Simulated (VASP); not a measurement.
# TlIO3 (R3m) in VASP: further runs

Runs on TlIO3. Level: PBEsol. Tasks: single point.

Program: VASP 6.6.1. These are calculated values, not measurements. Logs are shortened: lines on timing, memory, paths and dates and some standing lists are left out, and cuts for length are marked.

### 1 The cell of the first run

It takes space group R3m (No. 160, trigonal). Conventional cell: a = 6.302 Å, b = 6.302 Å, c = 7.966 Å, α = 90.00°, β = 90.00°, γ = 120.00°. Tl (site symmetry 3m) has 12 O at 2.94 to 3.57 Å and 6 I at 3.85 to 3.89 Å within 3.9 Å. Within 2.4 Å of I (site symmetry 3m) lie 3 O at 1.82 Å. O (site symmetry m) has 1 I at 1.82 Å within 2.4 Å.

### 2 Single point, PBEsol

Input file INCAR:

```
SYSTEM = TlIO3
  ALGO = Normal
  EDIFF = 1E-7
  ENCUT = 520
  GGA = PS
  ISIF = 2
  ISMEAR = 0
  LASPH = .TRUE.
  LCHARG = .TRUE.
  LELF = .TRUE.
  LREAL = .FALSE.
  LVHAR = .TRUE.
  LWAVE = .FALSE.
  NBANDS = 27
  NELM = 60
  PREC = Accurate
  SIGMA = 0.01
```

Input file KPOINTS:

```
k-points
0
G
  2 2 2
  0 0 0
```

Input file POSCAR:

```
TlIO3
1.0
    4.5042190000      0.0000000000      0.0000000000
    0.0961314491      4.5031930388      0.0000000000
    0.0961314491      0.0941011945      4.5022097363
Tl I O
1 1 3
Direct
    0.0087510000      0.0087510000      0.0087510000
    0.5018670000      0.5018670000      0.5018670000
    0.9032880000      0.4618970000      0.4618970000
    0.4618970000      0.9032880000      0.4618970000
    0.4618970000      0.4618970000      0.9032880000
```

Potentials or basis: VASP PAW PBE potentials, release 64 (Tl_d, I, O).

Command:

```sh
> cat potpaw_PBE.64/Tl_d/POTCAR potpaw_PBE.64/I/POTCAR potpaw_PBE.64/O/POTCAR > POTCAR
> mpirun -np 1 vasp_std > vasp.out
```

OUTCAR:

```text
SYSTEM = TlIO3
   EDIFF = 1E-7
   ENCUT = 520
   GGA = PS
   ISIF = 2
   ISMEAR = 0
   LASPH = .TRUE.
   LREAL = .FALSE.
   NELM = 60
   PREC = Accurate

 ion  position               nearest neighbor table
   1  0.009  0.009  0.009-   4 2.94   3 2.94   5 2.94
   2  0.502  0.502  0.502-   5 1.82   3 1.82   4 1.82   5 2.72   3 2.72   4 2.72
   3  0.903  0.462  0.462-   2 1.82   2 2.72   1 2.94
   4  0.462  0.903  0.462-   2 1.82   2 2.72   1 2.94
   5  0.462  0.462  0.903-   2 1.82   2 2.72   1 2.94

  LATTYP: Found a trigonal (rhomboedric) cell.
 ALAT       =     4.5042190000
 COS(alpha) =     0.0213425344

  Lattice vectors:

 A1 = (   4.5042190000,   0.0000000000,   0.0000000000)
 A2 = (   0.0961314491,   4.5031930388,   0.0000000000)
 A3 = (   0.0961314491,   0.0941011945,   4.5022097363)

Analysis of symmetry for initial positions (statically):
=====================================================================
 Subroutine PRICEL returns:
 Original cell was already a primitive cell.

 Routine SETGRP: Setting up the symmetry group for a
 trigonal (rhombohedral) supercell.

 Subroutine GETGRP returns: Found  6 space group operations
 (whereof  6 operations were pure point group operations)
 out of a pool of 12 trial point group operations.

The static configuration has the point symmetry C_3v.

Analysis of symmetry for dynamics (positions and initial velocities):
=====================================================================
 Subroutine PRICEL returns:
 Original cell was already a primitive cell.

 Routine SETGRP: Setting up the symmetry group for a
 trigonal (rhombohedral) supercell.

 Subroutine GETGRP returns: Found  6 space group operations
 (whereof  6 operations were pure point group operations)
 out of a pool of 12 trial point group operations.

The dynamic configuration has the point symmetry C_3v.

 Subroutine INISYM returns: Found  6 space group operations
 (whereof  6 operations are pure point group operations),
 and found     1 'primitive' translations

----------------------------------------------------------------------------------------

                                     Primitive cell

  volume of cell :      91.3200

  direct lattice vectors                    reciprocal lattice vectors
     4.504219000  0.000000000  0.000000000     0.222014072 -0.004739423 -0.004641398
     0.096131449  4.503193039  0.000000000     0.000000000  0.222064653 -0.004641398
     0.096131449  0.094101194  4.502209736     0.000000000  0.000000000  0.222113153

  length of vectors
     4.504219000  4.504219000  4.504219000     0.222113153  0.222113153  0.222113153

  position of ions in fractional coordinates (direct lattice)
     0.008751000  0.008751000  0.008751000
     0.501867000  0.501867000  0.501867000
     0.903288000  0.461897000  0.461897000
     0.461897000  0.903288000  0.461897000
     0.461897000  0.461897000  0.903288000

  ion indices of the primitive-cell ions
   primitive index   ion index
                 1           1
                 2           2
                 3           3
                 4           4
                 5           5

----------------------------------------------------------------------------------------

 KPOINTS: k-points

Automatic generation of k-mesh.
 Grid dimensions read from file:
 generate k-points for:    2    2    2

 Generating k-lattice:

  Cartesian coordinates                     Fractional coordinates (reciprocal lattice)
     0.111007036 -0.002369711 -0.002320699     0.500000000  0.000000000  0.000000000
     0.000000000  0.111032327 -0.002320699     0.000000000  0.500000000  0.000000000
     0.000000000  0.000000000  0.111056577     0.000000000  0.000000000  0.500000000

  Length of vectors
     0.111056577  0.111056576  0.111056577

  Shift w.r.t. Gamma in fractional coordinates (k-lattice)
     0.000000000  0.000000000  0.000000000

 Subroutine IBZKPT returns following result:
 ===========================================

 Found      4 irreducible k-points:

 Following reciprocal coordinates:
            Coordinates               Weight
  0.000000  0.000000  0.000000      1.000000
  0.500000  0.000000  0.000000      3.000000
  0.500000  0.500000  0.000000      3.000000
  0.500000  0.500000  0.500000      1.000000
   k-points           NKPTS =      4   k-points in BZ     NKDIM =      4   number of bands    NBANDS=     27
   number of dos      NEDOS =    301   number of ions     NIONS =      5
   total plane-waves  NPLWV =  46656
   dimension x,y,z NGX =    36 NGY =   36 NGZ =   36
   dimension x,y,z NGXF=    72 NGYF=   72 NGZF=   72
   ions per type =               1   1   3
   NGX,Y,Z   is equivalent  to a cutoff of  13.29, 13.29, 13.29 a.u.
   NGXF,Y,Z  is equivalent  to a cutoff of  26.57, 26.57, 26.57 a.u.
 SYSTEM =  TlIO3
   PREC   = accura    normal or accurate (medium, high low for compatibility)
   ISTART =      0    job   : 0-new  1-cont  2-samecut
   ICHARG =      2    charge: 1-file 2-atom 10-const
   ISPIN  =      1    spin polarized calculation?
   LNONCOLLINEAR =      F non collinear calculations
   LSORBIT =      F    spin-orbit coupling
   LASPH  =      T    aspherical Exc in radial PAW
   ENCUT  =  520.0 eV  38.22 Ry    6.18 a.u.   8.37  8.37  8.37*2*pi/ulx,y,z
   NELM   =     60;   NELMIN=  2; NELMDL= -5     # of ELM steps
   EDIFF  = 0.1E-06   stopping-criterion for ELM
   LREAL  =      F    real-space projection
   EDIFFG = 0.1E-05   stopping-criterion for IOM
   NSW    =      0    number of steps for IOM
   IBRION =     -1    ionic relax: 0-MD 1-quasi-New 2-CG
   NFREE  =      0    steps in history (QN), initial steepest desc. (CG)
   ISIF   =      2    stress and relaxation
   ISYM   =      2    0-nonsym 1-usesym 2-fastsym
   POTIM  = 0.5000    time-step for ionic-motion
   TEBEG  =    0.0;   TEEND  =   0.0 temperature during run
   PSTRESS=    0.0 pullay stress
   NELECT =      38.0000    total number of electrons
   NUPDOWN=      -1.0000    fix difference up-down
   EMIN   =  10.00;   EMAX   =-10.00  energy-range for DOS
   EFERMI =   0.00;   METHOD = LEGACY
   ISMEAR =     0;   SIGMA  =   0.01  broadening in eV -4-tet -1-fermi 0-gaus
   EFERMI_NEDOS =   21; number of points for ismear=-14 and -15
   IALGO  =     38    algorithm
   IMIX   =      4    mixing-type and parameters
     AMIX     =   0.40;   BMIX     =  1.00
     AMIX_MAG =   1.60;   BMIX_MAG =  1.00
  volume/ion in A,a.u.               =      18.26       123.25
  Fermi-wavevector in a.u.,A,eV,Ry     =   1.222215  2.309651 20.324496  1.493808
  Thomas-Fermi vector in A             =   2.357369
   LORBIT       =      0    0 simple, 1 ext, 2 COOP (PROOUT), +10 PAW based schemes
   GGA     = PS    functional components
   LHFCALC =     F    Hartree Fock is set to
   AEXX    =    0.0000 exact exchange contribution
   IVDW    =     0    specifies the selected vdW correction
   LEPSILON=     F    determine dielectric tensor
   LRPA    =     F    only Hartree local field effects (RPA)
 non-spin polarized calculation
 Gauss-broadening in eV      SIGMA  =   0.01
  energy-cutoff  :      520.00
  volume of cell :       91.32
 maximum number of plane-waves:      2469
 NGX is ok and might be reduce to    36
   NGX = 17   NGY = 17   NGZ = 17

 number of electron      37.9999996 magnetization

 Free energy of the ion-electron system (eV)
  ---------------------------------------------------
  ext. energy  EPLUGINS =         0.00000000
  ---------------------------------------------------
  free energy    TOTEN  =       -22.43412372 eV

  energy without entropy =      -22.43412372  energy(sigma->0) =      -22.43412372

 E-fermi :   3.0822     XC(G=0):  -9.7650

 val. band max:        3.0242392937   @ k =   0.5000   0.5000   0.5000
 cond. band min:       5.6935370306   @ k =   0.5000   0.5000   0.5000
 fundamental gap:      2.6692977369
 Fermi energy:         3.0821703517

 k-point     1 :       0.0000    0.0000    0.0000
  band No.  band energies     occupation
      1     -17.1304      2.00000
      2     -14.0222      2.00000
      3     -14.0222      2.00000
      4      -6.2435      2.00000
      5      -5.9910      2.00000
      6      -5.9910      2.00000
[... 19 lines left out ...]
     26      12.8038      0.00000
     27      12.8038      0.00000

 k-point     2 :       0.5000    0.0000    0.0000
  band No.  band energies     occupation
      1     -16.9525      2.00000
      2     -14.2980      2.00000
      3     -14.0155      2.00000
      4      -7.0586      2.00000
      5      -5.9962      2.00000
      6      -5.9936      2.00000
[... 19 lines left out ...]
     26      13.2507      0.00000
     27      13.5288      0.00000

 k-point     3 :       0.5000    0.5000    0.0000
  band No.  band energies     occupation
      1     -16.7851      2.00000
      2     -14.3440      2.00000
      3     -14.1774      2.00000
      4      -7.8698      2.00000
      5      -5.9749      2.00000
      6      -5.9716      2.00000
[... 19 lines left out ...]
     26      14.0008      0.00000
     27      14.3100      0.00000

 k-point     4 :       0.5000    0.5000    0.5000
  band No.  band energies     occupation
      1     -16.6217      2.00000
      2     -14.3375      2.00000
      3     -14.3375      2.00000
      4      -8.7012      2.00000
      5      -5.9439      2.00000
      6      -5.9439      2.00000
[... 19 lines left out ...]
     26      15.6670      0.00000
     27      16.1550      0.00000

------------------------ aborting loop because EDIFF is reached ----------------------------------------

  FORCE on cell =-STRESS in cart. coord.  units (eV):
  Direction    XX          YY          ZZ          XY          YZ          ZX
  --------------------------------------------------------------------------------------
  -------------------------------------------------------------------------------------
  Total        0.9280964      0.9334680      0.9385099     -0.1258157     -0.1206113     -0.1232135
  in kB       16.2831291     16.3773732     16.4658302     -2.2073928     -2.1160830     -2.1617380
  external PRESSURE =      16.3754442 kB  Pullay stress =       0.0000000 kB

 VOLUME and BASIS-vectors are now :
 -----------------------------------------------------------------------------
  energy-cutoff  :      520.00
  volume of cell :       91.32
      direct lattice vectors                 reciprocal lattice vectors
     4.504219000  0.000000000  0.000000000     0.222014072 -0.004739423 -0.004641398
     0.096131449  4.503193039  0.000000000     0.000000000  0.222064653 -0.004641398
     0.096131449  0.094101194  4.502209736     0.000000000  0.000000000  0.222113153

 POSITION                                       TOTAL-FORCE (eV/Angst)
 -----------------------------------------------------------------------------------
      0.04110      0.04023      0.03940         0.025855      0.025309      0.024785
      2.35701      2.30723      2.25951        -0.044199     -0.043265     -0.042370
      4.15741      2.12348      2.07956        -0.083111      0.052513      0.051427
      2.21172      4.11115      2.07956         0.050727     -0.084212      0.051427
      2.21172      2.16501      4.06679         0.050727      0.049656     -0.085269
 -----------------------------------------------------------------------------------
    total drift:                                0.000177      0.000174      0.000168

  FREE ENERGIE OF THE ION-ELECTRON SYSTEM (eV)
  ---------------------------------------------------
  free  energy   TOTEN  =       -22.4341237246 eV

  energy  without entropy=      -22.4341237246  energy(sigma->0) =      -22.43412372
```

It took 19 s on 1 thread of AMD EPYC 7R43 (Zen 3), shared host; peak memory 0.17 GiB.

Results:

| Quantity | Value |
| --- | --- |
| Free energy | -22.4341 eV |
| Pressure | 1.6 GPa |
| Largest force | 0.111 eV/Å |
| Band gap on the k mesh | 2.67 eV, direct |

Forces in eV/Å, atoms in the order of the input:
```
Tl   0.026  0.025  0.025
I   -0.044 -0.043 -0.042
O   -0.083  0.053  0.051
O    0.051 -0.084  0.051
O    0.051  0.050 -0.085
```

Caveat: the k points lie up to 0.70 Å⁻¹ apart; the PAW data sets were made with another functional, which shifts forces and pressure a little; spin-orbit coupling is left out, which moves the levels of the heavy elements. As with any semilocal functional, this PBEsol gap is likely too small.

(Part 1 of 2 ends here.)
